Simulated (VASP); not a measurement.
# LiMg (P-3m1) in VASP: relaxation of cell and atoms with PBEsol

Aim: the relaxation of cell and atoms of LiMg with PBEsol.

All numbers are computed with VASP 6.6.1; they aren't measurements. Logs are shortened: lines on timing, memory, paths and dates and some standing lists are left out, and cuts for length are marked.

### Step 1. The cell of the first run

Symmetry: P-3m1, No. 164, trigonal system. The conventional cell has a = 3.136 Å, b = 3.136 Å, c = 10.117 Å, α = 90.00°, β = 90.00°, γ = 120.00°. Li (site symmetry 3m) has 3 Mg at 3.08 Å and 9 Li at 3.10 to 3.14 Å within 4.1 Å. Within 4.1 Å of Mg (site symmetry 3m) lie 3 Li at 3.08 Å and 9 Mg at 3.14 to 3.18 Å.

### Step 2. Relaxation of cell and atoms, PBEsol

The input, INCAR:

```
PREC     = Accurate       # precision mode
ENCUT    = 600            # plane-wave cutoff, eV
EDIFF    = 1E-7           # SCF threshold, eV
ISMEAR   = 0              # smearing method
SIGMA    = 0.02           # smearing width, eV
LREAL    = F              # projectors in reciprocal space
LASPH    = T              # aspherical terms in the spheres
NELM     = 100            # most SCF steps
ALGO     = Normal         # electronic algorithm
ISIF     = 3              # what is computed and relaxed
LWAVE    = F              # write WAVECAR
LCHARG   = F              # write CHGCAR
GGA      = PS             # functional
IBRION   = 2              # ionic algorithm
NSW      = 60             # ionic steps
EDIFFG   = -0.01          # ionic threshold
```

The input, KPOINTS:

```
regular mesh
0
Gamma
  15 15 4
```

The input, POSCAR:

```
LiMg
1.0
    3.1362200000      0.0000000000      0.0000000000
   -1.5681100000      2.7160500000      0.0000000000
    0.0000000000      0.0000000000     10.1172300000
Li Mg
2 2
Direct
    0.6666666667      0.3333333333      0.6243900000
    0.3333333333      0.6666666667      0.3756100000
    0.3333333333      0.6666666667      0.8707800000
    0.6666666667      0.3333333333      0.1292200000
```

Potentials or basis: VASP PAW PBE potentials, release 64 (Li_sv, Mg).

Command:

```console
cat potpaw_PBE.64/Li_sv/POTCAR potpaw_PBE.64/Mg/POTCAR > POTCAR
mpirun -np 1 vasp_std > vasp.out
```

OUTCAR:

```text
PREC = Accurate
   ENCUT = 600
   EDIFF = 1E-7
   ISMEAR = 0
   LREAL = F
   LASPH = T
   NELM = 100
   ISIF = 3
   GGA = PS
   IBRION = 2
   NSW = 60
   EDIFFG = -0.01

 ion  position               nearest neighbor table
   1  0.667  0.333  0.624-   3 3.08   3 3.08   3 3.08
   2  0.333  0.667  0.376-   4 3.08   4 3.08   4 3.08
   3  0.333  0.667  0.871-   1 3.08   1 3.08   1 3.08   4 3.18   4 3.18   4 3.18
   4  0.667  0.333  0.129-   2 3.08   2 3.08   2 3.08   3 3.18   3 3.18   3 3.18

  LATTYP: Found a hexagonal cell.
 ALAT       =     3.1362200000
 C/A-ratio  =     3.2259312166

  Lattice vectors:

 A1 = (   3.1362200000,   0.0000000000,   0.0000000000)
 A2 = (  -1.5681100000,   2.7160500000,   0.0000000000)
 A3 = (   0.0000000000,   0.0000000000,  10.1172300000)

Analysis of symmetry for initial positions (statically):
=====================================================================
 Subroutine PRICEL returns:
 Original cell was already a primitive cell.

 Routine SETGRP: Setting up the symmetry group for a
 hexagonal supercell.

 Subroutine GETGRP returns: Found 12 space group operations
 (whereof 12 operations were pure point group operations)
 out of a pool of 24 trial point group operations.

The static configuration has the point symmetry D_3d.

Analysis of symmetry for dynamics (positions and initial velocities):
=====================================================================
 Subroutine PRICEL returns:
 Original cell was already a primitive cell.

 Routine SETGRP: Setting up the symmetry group for a
 hexagonal supercell.

 Subroutine GETGRP returns: Found 12 space group operations
 (whereof 12 operations were pure point group operations)
 out of a pool of 24 trial point group operations.

The dynamic configuration has the point symmetry D_3d.

 Subroutine INISYM returns: Found 12 space group operations
 (whereof 12 operations are pure point group operations),
 and found     1 'primitive' translations

----------------------------------------------------------------------------------------

                                     Primitive cell

  volume of cell :      86.1799

  direct lattice vectors                    reciprocal lattice vectors
     3.136220000  0.000000000  0.000000000     0.318855182  0.184090867  0.000000000
[... 107 lines left out ...]
   IALGO  =     38    algorithm
   IMIX   =      4    mixing-type and parameters
     AMIX     =   0.40;   BMIX     =  1.00
     AMIX_MAG =   1.60;   BMIX_MAG =  1.00
  volume/ion in A,a.u.               =      21.54       145.39
  Fermi-wavevector in a.u.,A,eV,Ry     =   0.798496  1.508939  8.675023  0.637596
  Thomas-Fermi vector in A             =   1.905418
   LORBIT       =      0    0 simple, 1 ext, 2 COOP (PROOUT), +10 PAW based schemes
   GGA     = PS    functional components
   LHFCALC =     F    Hartree Fock is set to
   AEXX    =    0.0000 exact exchange contribution
   IVDW    =     0    specifies the selected vdW correction
   LEPSILON=     F    determine dielectric tensor
   LRPA    =     F    only Hartree local field effects (RPA)
 conjugate gradient relaxation of ions
 non-spin polarized calculation
 Gauss-broadening in eV      SIGMA  =   0.02
  energy-cutoff  :      600.00
  volume of cell :       86.18
 maximum number of plane-waves:      2908
 NGX is ok and might be reduce to    28
   NGX = 13   NGY = 13   NGZ = 41

--------------------------------------- Ionic step        1  -------------------------------------------

 number of electron      10.0000000 magnetization

 number of electron       9.9999998 magnetization

 Free energy of the ion-electron system (eV)
  ---------------------------------------------------
  ext. energy  EPLUGINS =         0.00000000
  ---------------------------------------------------
  free energy    TOTEN  =        -7.46032862 eV

  energy without entropy =       -7.45989702  energy(sigma->0) =       -7.46011282

------------------------ aborting loop because EDIFF is reached ----------------------------------------

  FORCE on cell =-STRESS in cart. coord.  units (eV):
  Direction    XX          YY          ZZ          XY          YZ          ZX
  --------------------------------------------------------------------------------------
  -------------------------------------------------------------------------------------
  Total       -0.3602127     -0.3602137      0.1603539      0.0000000      0.0000000      0.0000000
  in kB       -6.6967435     -6.6967623      2.9811533      0.0000000      0.0000000      0.0000000
  external PRESSURE =      -3.4707842 kB  Pullay stress =       0.0000000 kB
[... 253 lines left out ...]
--------------------------------------- Ionic step        8  -------------------------------------------

 number of electron      10.0000008 magnetization

 Free energy of the ion-electron system (eV)
  ---------------------------------------------------
  ext. energy  EPLUGINS =         0.00000000
  ---------------------------------------------------
  free energy    TOTEN  =        -7.46591996 eV

  energy without entropy =       -7.46554465  energy(sigma->0) =       -7.46573230

 E-fermi :   1.6746     XC(G=0):  -7.8859

 val. band max:        1.6668436642   @ k =  -0.0667   0.4667   0.2500
 cond. band min:       1.6803575717   @ k =   0.2000  -0.0000   0.0000
 fundamental gap:      0.0135139075
 Fermi energy:         1.6745851786

 k-point     1 :       0.0000    0.0000    0.0000
  band No.  band energies     occupation
      1     -44.1054      2.00000
      2     -44.0959      2.00000
      3      -4.7090      2.00000
      4      -2.8955      2.00000
      5      -1.3436      2.00000
      6       0.9066      2.00000
      7       2.5599      0.00000
      8       8.0159      0.00000
      9       8.5782      0.00000
[... 265 lines left out ...]
 k-point    24 :       0.4000    0.2000    0.0000
  band No.  band energies     occupation
      1     -44.0899      2.00000
      2     -44.0880      2.00000
      3       0.7453      2.00000
      4       0.9504      2.00000
      5       2.1727      0.00000
      6       2.2254      0.00000
      7       3.4102      0.00000
      8       3.7641      0.00000
      9       4.6558      0.00000

 [... further k-points ...]

------------------------ aborting loop because EDIFF is reached ----------------------------------------

  FORCE on cell =-STRESS in cart. coord.  units (eV):
  Direction    XX          YY          ZZ          XY          YZ          ZX
  --------------------------------------------------------------------------------------
  -------------------------------------------------------------------------------------
  Total        0.0285801      0.0285802      0.0036813      0.0000000      0.0000000      0.0000000
  in kB        0.5410242      0.5410257      0.0696881      0.0000000      0.0000000      0.0000000
  external PRESSURE =       0.3839127 kB  Pullay stress =       0.0000000 kB
[... 19 lines left out ...]
  FREE ENERGIE OF THE ION-ELECTRON SYSTEM (eV)
  ---------------------------------------------------
  free  energy   TOTEN  =        -7.4659199593 eV

  energy  without entropy=       -7.4655446502  energy(sigma->0) =       -7.46573230

 reached required accuracy - stopping structural energy minimisation
```

It took 7.1 min on 1 thread of Intel Xeon Platinum 8259CL at 2.50GHz (Skylake/Cascade Lake), shared host; peak memory 0.33 GiB.

What came out:

```yaml
Free_energy: -7.4659 eV
Relaxed_volume: 21.16 Å³/atom
Relaxed_cell: a = 3.103 Å, b = 3.103 Å, c = 10.149 Å, α = 90.00°, β = 90.00°, γ = 120.00°
Space_group_after_relaxing_to_0.1_Å: P-3m1 (No. 164)
Energy_gained_by_relaxing: 1.4 meV/atom
Ionic_steps: 8
Pressure_after_relaxing: 0.0 GPa
Largest_force_after_relaxing: 0.006 eV/Å
Band_gap_on_the_k_mesh: zero (bands 5 and 6 overlap by 3.16 eV)
```

Forces in eV/Å, atoms in the order of the input:
```
Li   0.000  0.000 -0.005
Li   0.000  0.000  0.005
Mg   0.000  0.000  0.006
Mg   0.000  0.000 -0.006
```

Step by step:
| step | energy change (eV) | largest force (eV/Å) | pressure (GPa) | volume (Å³) |
| --- | --- | --- | --- | --- |
| 1 | 0.0000 | 0.0494 | -0.35 | 86.18 |
| 2 | -0.0030 | 0.0424 | -0.18 | 85.60 |
| 3 | -0.0046 | 0.0331 | 0.05 | 84.84 |
| 4 | -0.0046 | 0.0326 | 0.07 | 84.80 |
| 5 | -0.0048 | 0.0281 | 0.03 | 84.90 |
| 6 | -0.0052 | 0.0173 | -0.09 | 85.19 |
| 7 | -0.0055 | 0.0129 | -0.04 | 84.99 |
| 8 | -0.0056 | 0.0063 | 0.04 | 84.64 |

Final structure:
```
Li Mg
1.0
     3.10312    0.00000    0.00000
    -1.55156    2.68738    0.00000
     0.00000    0.00000   10.14916
Li Mg
2 2
Direct
  0.66667 0.33333 0.62218
  0.33333 0.66667 0.37782
  0.33333 0.66667 0.86874
  0.66667 0.33333 0.13126
```

Caveat: the cutoff is under 1.25 times the usual one of these potentials, so pressure, stress and relaxed cells hold a basis-set (Pulay) error; the PAW data sets were made with another functional, which shifts forces and pressure a little.
